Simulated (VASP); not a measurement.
Wanted: the native input for a VASP 6.6.1 run.

```yaml
Task: single point
Functional: PBE
Potentials_or_basis: VASP PAW PBE potentials, release 64 (Pr, B)
Cutoff: 520 eV
k_mesh: 5 × 5 × 5
Occupations: fermi-dirac, width 0.1 eV
Spin: collinear spin, typed start
Starting_moments: "[2.0, 0.0, 0.0, 0.0, 0.0, 0.0, 0.0] μB"
Hubbard_terms: Pr f U = 6.3 eV
Dipole_correction: no
Further_INCAR_settings: ALGO = Normal; EDIFF = 1e-06; NBANDS = 28
```

The structure of PrB6 lies in POSCAR:

```
PrB6
1.0
    4.1210000000      0.0000000000      0.0000000000
    0.0000000000      4.1210000000      0.0000000000
    0.0000000000      0.0000000000      4.1210000000
Pr B
1 6
Direct
    0.0000000000      0.0000000000      0.0000000000
    0.5000000000      0.5000000000      0.2070000000
    0.5000000000      0.5000000000      0.7930000000
    0.2070000000      0.5000000000      0.5000000000
    0.7930000000      0.5000000000      0.5000000000
    0.5000000000      0.2070000000      0.5000000000
    0.5000000000      0.7930000000      0.5000000000
```

The input as run:

INCAR

```
PREC     = Accurate       # precision mode
ENCUT    = 520            # plane-wave cutoff, eV
EDIFF    = 1E-6           # SCF threshold, eV
ISMEAR   = -1             # smearing method
SIGMA    = 0.1            # smearing width, eV
LREAL    = False          # projectors in reciprocal space
LASPH    = True           # aspherical terms in the spheres
NELM     = 150            # most SCF steps
ALGO     = Normal         # electronic algorithm
ISIF     = 2              # what is computed and relaxed
LWAVE    = False          # write WAVECAR
LCHARG   = True           # write CHGCAR
ISPIN    = 2              # spin polarisation
MAGMOM   = 2 0 0 0 0 0 0  # initial moments
LORBIT   = 11             # projections on sites
LMAXMIX  = 6              # l up to which the mixer works
LDAU     = True           # DFT+U
LDAUTYPE = 2            
LDAUL    = 3 -1           # shell
LDAUU    = 6.3 0          # U, eV
LDAUJ    = 0 0          
LDAUPRINT= 1            
GGA      = PE             # functional
LELF     = True           # ELF
LVHAR    = True         
NBANDS   = 28             # bands
```

KPOINTS

```
regular mesh
0
Gamma
  5 5 5
```

Potentials or basis: VASP PAW PBE potentials, release 64 (Pr, B).

Run with:

```console
$ cat potpaw_PBE.64/Pr/POTCAR potpaw_PBE.64/B/POTCAR > POTCAR
$ mpirun -np 1 vasp_std > vasp.out
```

Results of the run:

The pressure is 2.4 GPa. The largest force is 2.149 eV/Å, the band gap on the k mesh is none (metal or under the smearing width) and the net moment is 0.00 μB per cell. The valence electrons inside the program's atomic spheres are Pr 9.78; B 2.11.

Caveat: the magnetic or orbital state may not be the lowest; spin-orbit coupling is left out, which moves the levels of the heavy elements; forces of over 1 eV/Å show positions far from the minimum, so gaps and moduli don't describe the material at rest.

Wall time 2 min on 1 thread of Intel(R) Xeon(R) Platinum 8488C (Sapphire Rapids) (shared host), peak memory 0.21 GiB.
